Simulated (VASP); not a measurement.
# KI (Pm-3m) in VASP: single point with LDA

Aim: the single point of KI with LDA.

All numbers are computed with VASP 6.6.1; they aren't measurements. Logs are shortened: lines on timing, memory, paths and dates and some standing lists are left out, and cuts for length are marked.

### Step 1. The crystal as given

Symmetry: Pm-3m, No. 221, cubic system. The conventional cell has a = 4.291 Å, b = 4.291 Å, c = 4.291 Å, α = 90.00°, β = 90.00°, γ = 90.00°. K (site symmetry m-3m) is surrounded by 8 I at 3.72 Å. I (site symmetry m-3m) is surrounded by 8 K at 3.72 Å.

Measurements of this composition are mostly on another form, of space group No. 225.

### Step 2. Single point, LDA

INCAR

```
PREC     = Accurate       # precision mode
ENCUT    = 520            # plane-wave cutoff, eV
EDIFF    = 1E-6           # SCF threshold, eV
ISMEAR   = 0              # smearing method
SIGMA    = 0.01           # smearing width, eV
LREAL    = F              # projectors in reciprocal space
LASPH    = T              # aspherical terms in the spheres
NELM     = 60             # most SCF steps
ALGO     = Normal         # electronic algorithm
ISIF     = 2              # what is computed and relaxed
LWAVE    = F              # write WAVECAR
LCHARG   = F              # write CHGCAR
GGA      = CA             # functional
NBANDS   = 15             # bands
LUSENCCL = F
```

KPOINTS

```
regular mesh
0
Gamma
  2 2 2
```

POSCAR

```
KI
1.0
    4.2911966600      0.0000000000      0.0000000000
    0.0000000000      4.2911966600      0.0000000000
    0.0000000000      0.0000000000      4.2911966600
K I
1 1
Direct
    0.0000000000      0.0000000000      0.0000000000
    0.5000000000      0.5000000000      0.5000000000
```

Potentials or basis: VASP PAW LDA potentials, release 64 (K_sv, I).

Started as:

```sh
$ cat potpaw_LDA.64/K_sv/POTCAR potpaw_LDA.64/I/POTCAR > POTCAR
$ mpirun -np 1 vasp_std > vasp.out
```

OUTCAR:

```text
PREC = Accurate
   ENCUT = 520
   EDIFF = 1E-6
   ISMEAR = 0
   LREAL = F
   LASPH = T
   NELM = 60
   ISIF = 2
   GGA = CA

 ion  position               nearest neighbor table
   1  0.000  0.000  0.000-
   2  0.500  0.500  0.500-

  LATTYP: Found a simple cubic cell.
 ALAT       =     4.2911966600

  Lattice vectors:

 A1 = (   4.2911966600,   0.0000000000,   0.0000000000)
 A2 = (   0.0000000000,   4.2911966600,   0.0000000000)
 A3 = (   0.0000000000,   0.0000000000,   4.2911966600)

Analysis of symmetry for initial positions (statically):
=====================================================================
 Subroutine PRICEL returns:
 Original cell was already a primitive cell.

 Routine SETGRP: Setting up the symmetry group for a
 simple cubic supercell.

 Subroutine GETGRP returns: Found 48 space group operations
 (whereof 48 operations were pure point group operations)
 out of a pool of 48 trial point group operations.

The static configuration has the point symmetry O_h .

Analysis of symmetry for dynamics (positions and initial velocities):
=====================================================================
 Subroutine PRICEL returns:
 Original cell was already a primitive cell.

 Routine SETGRP: Setting up the symmetry group for a
 simple cubic supercell.

 Subroutine GETGRP returns: Found 48 space group operations
 (whereof 48 operations were pure point group operations)
 out of a pool of 48 trial point group operations.

The dynamic configuration has the point symmetry O_h .

 Subroutine INISYM returns: Found 48 space group operations
 (whereof 48 operations are pure point group operations),
 and found     1 'primitive' translations

----------------------------------------------------------------------------------------

                                     Primitive cell

  volume of cell :      79.0197

  direct lattice vectors                    reciprocal lattice vectors
     4.291196660  0.000000000  0.000000000     0.233035230  0.000000000  0.000000000
     0.000000000  4.291196660  0.000000000     0.000000000  0.233035230  0.000000000
     0.000000000  0.000000000  4.291196660     0.000000000  0.000000000  0.233035230

  length of vectors
     4.291196660  4.291196660  4.291196660     0.233035230  0.233035230  0.233035230

  position of ions in fractional coordinates (direct lattice)
     0.000000000  0.000000000  0.000000000
     0.500000000  0.500000000  0.500000000

  ion indices of the primitive-cell ions
   primitive index   ion index
                 1           1
                 2           2

----------------------------------------------------------------------------------------

 KPOINTS: regular mesh

Automatic generation of k-mesh.
 Grid dimensions read from file:
 generate k-points for:    2    2    2

 Generating k-lattice:

  Cartesian coordinates                     Fractional coordinates (reciprocal lattice)
     0.116517615  0.000000000  0.000000000     0.500000000  0.000000000  0.000000000
     0.000000000  0.116517615  0.000000000     0.000000000  0.500000000  0.000000000
     0.000000000  0.000000000  0.116517615     0.000000000  0.000000000  0.500000000

  Length of vectors
     0.116517615  0.116517615  0.116517615

  Shift w.r.t. Gamma in fractional coordinates (k-lattice)
     0.000000000  0.000000000  0.000000000

 Subroutine IBZKPT returns following result:
 ===========================================

 Found      4 irreducible k-points:

 Following reciprocal coordinates:
            Coordinates               Weight
  0.000000  0.000000  0.000000      1.000000
  0.500000  0.000000  0.000000      3.000000
  0.500000  0.500000  0.000000      3.000000
  0.500000  0.500000  0.500000      1.000000
   k-points           NKPTS =      4   k-points in BZ     NKDIM =      4   number of bands    NBANDS=     15
   number of dos      NEDOS =    301   number of ions     NIONS =      2
   total plane-waves  NPLWV =  32768
   dimension x,y,z NGX =    32 NGY =   32 NGZ =   32
   dimension x,y,z NGXF=    64 NGYF=   64 NGZF=   64
   ions per type =               1   1
   NGX,Y,Z   is equivalent  to a cutoff of  12.40, 12.40, 12.40 a.u.
   NGXF,Y,Z  is equivalent  to a cutoff of  24.79, 24.79, 24.79 a.u.
 SYSTEM =  unknown system
   PREC   = accura    normal or accurate (medium, high low for compatibility)
   ISTART =      0    job   : 0-new  1-cont  2-samecut
   ICHARG =      2    charge: 1-file 2-atom 10-const
   ISPIN  =      1    spin polarized calculation?
   LNONCOLLINEAR =      F non collinear calculations
   LSORBIT =      F    spin-orbit coupling
   LASPH  =      T    aspherical Exc in radial PAW
   ENCUT  =  520.0 eV  38.22 Ry    6.18 a.u.   7.98  7.98  7.98*2*pi/ulx,y,z
   NELM   =     60;   NELMIN=  2; NELMDL= -5     # of ELM steps
   EDIFF  = 0.1E-05   stopping-criterion for ELM
   LREAL  =      F    real-space projection
   EDIFFG = 0.1E-04   stopping-criterion for IOM
   NSW    =      0    number of steps for IOM
   IBRION =     -1    ionic relax: 0-MD 1-quasi-New 2-CG
   NFREE  =      0    steps in history (QN), initial steepest desc. (CG)
   ISIF   =      2    stress and relaxation
   ISYM   =      2    0-nonsym 1-usesym 2-fastsym
   POTIM  = 0.5000    time-step for ionic-motion
   TEBEG  =    0.0;   TEEND  =   0.0 temperature during run
   PSTRESS=    0.0 pullay stress
   NELECT =      16.0000    total number of electrons
   NUPDOWN=      -1.0000    fix difference up-down
   EMIN   =  10.00;   EMAX   =-10.00  energy-range for DOS
   EFERMI =   0.00;   METHOD = LEGACY
   ISMEAR =     0;   SIGMA  =   0.01  broadening in eV -4-tet -1-fermi 0-gaus
   EFERMI_NEDOS =   21; number of points for ismear=-14 and -15
   IALGO  =     38    algorithm
   IMIX   =      4    mixing-type and parameters
     AMIX     =   0.40;   BMIX     =  1.00
     AMIX_MAG =   1.60;   BMIX_MAG =  1.00
  volume/ion in A,a.u.               =      39.51       266.63
  Fermi-wavevector in a.u.,A,eV,Ry     =   0.961324  1.816639 12.573738  0.924144
  Thomas-Fermi vector in A             =   2.090686
   LORBIT       =      0    0 simple, 1 ext, 2 COOP (PROOUT), +10 PAW based schemes
   GGA     = CA    functional components
   LHFCALC =     F    Hartree Fock is set to
   AEXX    =    0.0000 exact exchange contribution
   IVDW    =     0    specifies the selected vdW correction
   LEPSILON=     F    determine dielectric tensor
   LRPA    =     F    only Hartree local field effects (RPA)
 non-spin polarized calculation
 Gauss-broadening in eV      SIGMA  =   0.01
  energy-cutoff  :      520.00
  volume of cell :       79.02
 maximum number of plane-waves:      2176
 NGX is ok and might be reduce to    32
   NGX = 15   NGY = 15   NGZ = 15

 number of electron      16.0000003 magnetization

 Free energy of the ion-electron system (eV)
  ---------------------------------------------------
  ext. energy  EPLUGINS =         0.00000000
  ---------------------------------------------------
  free energy    TOTEN  =        -5.60078319 eV

  energy without entropy =       -5.60078319  energy(sigma->0) =       -5.60078319

 E-fermi :   0.9391     XC(G=0):  -8.0897

 val. band max:        0.8709002558   @ k =   0.5000   0.5000   0.0000
 cond. band min:       3.7154791978   @ k =   0.0000   0.0000   0.0000
 fundamental gap:      2.8445789420
 Fermi energy:         0.9390532425

 k-point     1 :       0.0000    0.0000    0.0000
  band No.  band energies     occupation
      1     -28.4169      2.00000
      2     -12.1005      2.00000
      3     -12.1005      2.00000
      4     -12.1005      2.00000
      5     -10.3211      2.00000
      6       0.4868      2.00000
      7       0.4868      2.00000
      8       0.4868      2.00000
      9       3.7155      0.00000
     10       5.2420      0.00000
     11       5.2420      0.00000
     12       8.8855      0.00000
     13       8.8855      0.00000
     14       8.8855      0.00000
     15      11.0976      0.00000

 k-point     2 :       0.5000    0.0000    0.0000
  band No.  band energies     occupation
      1     -28.4118      2.00000
      2     -12.2691      2.00000
      3     -12.0883      2.00000
      4     -12.0883      2.00000
      5     -10.0088      2.00000
      6      -1.5549      2.00000
      7       0.5591      2.00000
      8       0.5591      2.00000
      9       5.9464      0.00000
     10       6.5713      0.00000
     11       7.5104      0.00000
     12       7.6929      0.00000
     13       9.1436      0.00000
     14       9.1454      0.00000
     15       9.2980      0.00000

 k-point     3 :       0.5000    0.5000    0.0000
  band No.  band energies     occupation
      1     -28.4069      2.00000
      2     -12.1894      2.00000
      3     -12.1894      2.00000
      4     -12.0793      2.00000
      5      -9.9614      2.00000
      6      -0.9203      2.00000
      7      -0.9203      2.00000
      8       0.8709      2.00000
      9       4.3406      0.00000
     10       6.1946      0.00000
     11       7.2987      0.00000
     12       7.2987      0.00000
     13       9.4784      0.00000
     14       9.4784      0.00000
     15       9.8615      0.00000

 k-point     4 :       0.5000    0.5000    0.5000
  band No.  band energies     occupation
      1     -28.4022      2.00000
      2     -12.1698      2.00000
      3     -12.1698      2.00000
      4     -12.1698      2.00000
      5      -9.7834      2.00000
      6      -0.8665      2.00000
      7      -0.8665      2.00000
      8      -0.8665      2.00000
      9       6.1153      0.00000
     10       6.1153      0.00000
     11       6.1153      0.00000
     12       9.3439      0.00000
     13       9.3439      0.00000
     14       9.3439      0.00000
     15       9.4846      0.00000

------------------------ aborting loop because EDIFF is reached ----------------------------------------

  FORCE on cell =-STRESS in cart. coord.  units (eV):
  Direction    XX          YY          ZZ          XY          YZ          ZX
  --------------------------------------------------------------------------------------
  -------------------------------------------------------------------------------------
  Total        0.1077778      0.1077778      0.1077778      0.0000000     -0.0000000      0.0000000
  in kB        2.1852675      2.1852675      2.1852675      0.0000000     -0.0000000      0.0000000
  external PRESSURE =       2.1852675 kB  Pullay stress =       0.0000000 kB

 VOLUME and BASIS-vectors are now :
 -----------------------------------------------------------------------------
  energy-cutoff  :      520.00
  volume of cell :       79.02
      direct lattice vectors                 reciprocal lattice vectors
     4.291196660  0.000000000  0.000000000     0.233035230  0.000000000  0.000000000
     0.000000000  4.291196660  0.000000000     0.000000000  0.233035230  0.000000000
     0.000000000  0.000000000  4.291196660     0.000000000  0.000000000  0.233035230

 POSITION                                       TOTAL-FORCE (eV/Angst)
 -----------------------------------------------------------------------------------
      0.00000      0.00000      0.00000         0.000000      0.000000      0.000000
      2.14560      2.14560      2.14560         0.000000      0.000000      0.000000
 -----------------------------------------------------------------------------------
    total drift:                                0.000000      0.000000     -0.000000

  FREE ENERGIE OF THE ION-ELECTRON SYSTEM (eV)
  ---------------------------------------------------
  free  energy   TOTEN  =        -5.6007831864 eV

  energy  without entropy=       -5.6007831864  energy(sigma->0) =       -5.60078319
```

It took 4 s on 1 × NVIDIA H100 80GB with 1 thread of AMD EPYC 7R13 (Zen 3), shared host; peak memory 1.2 GiB.

Results:

```yaml
Free_energy: -5.6008 eV
Pressure: 0.2 GPa
Band_gap_on_the_k_mesh: 2.84 eV, indirect (least direct gap 3.23 eV)
```

Levels at points of the mesh, in eV from the valence-band top:
| k point | band 5 | band 6 | band 7 | band 8 | band 9 | band 10 | band 11 | band 12 |
| --- | --- | --- | --- | --- | --- | --- | --- | --- |
| (0.00, 0.00, 0.00) | -11.19 | -0.38 | -0.38 | -0.38 | 2.84 | 4.37 | 4.37 | 8.01 |
| (0.50, 0.00, 0.00) | -10.88 | -2.43 | -0.31 | -0.31 | 5.08 | 5.70 | 6.64 | 6.82 |
| (0.50, 0.50, 0.00) | -10.83 | -1.79 | -1.79 | 0.00 | 3.47 | 5.32 | 6.43 | 6.43 |
| (0.50, 0.50, 0.50) | -10.65 | -1.74 | -1.74 | -1.74 | 5.24 | 5.24 | 5.24 | 8.47 |

Caveat: the k mesh is coarse (spacing up to 0.73 Å⁻¹), so the values aren't converged; spin-orbit coupling is left out, which moves the levels of the heavy elements. A k mesh can miss the band edges.
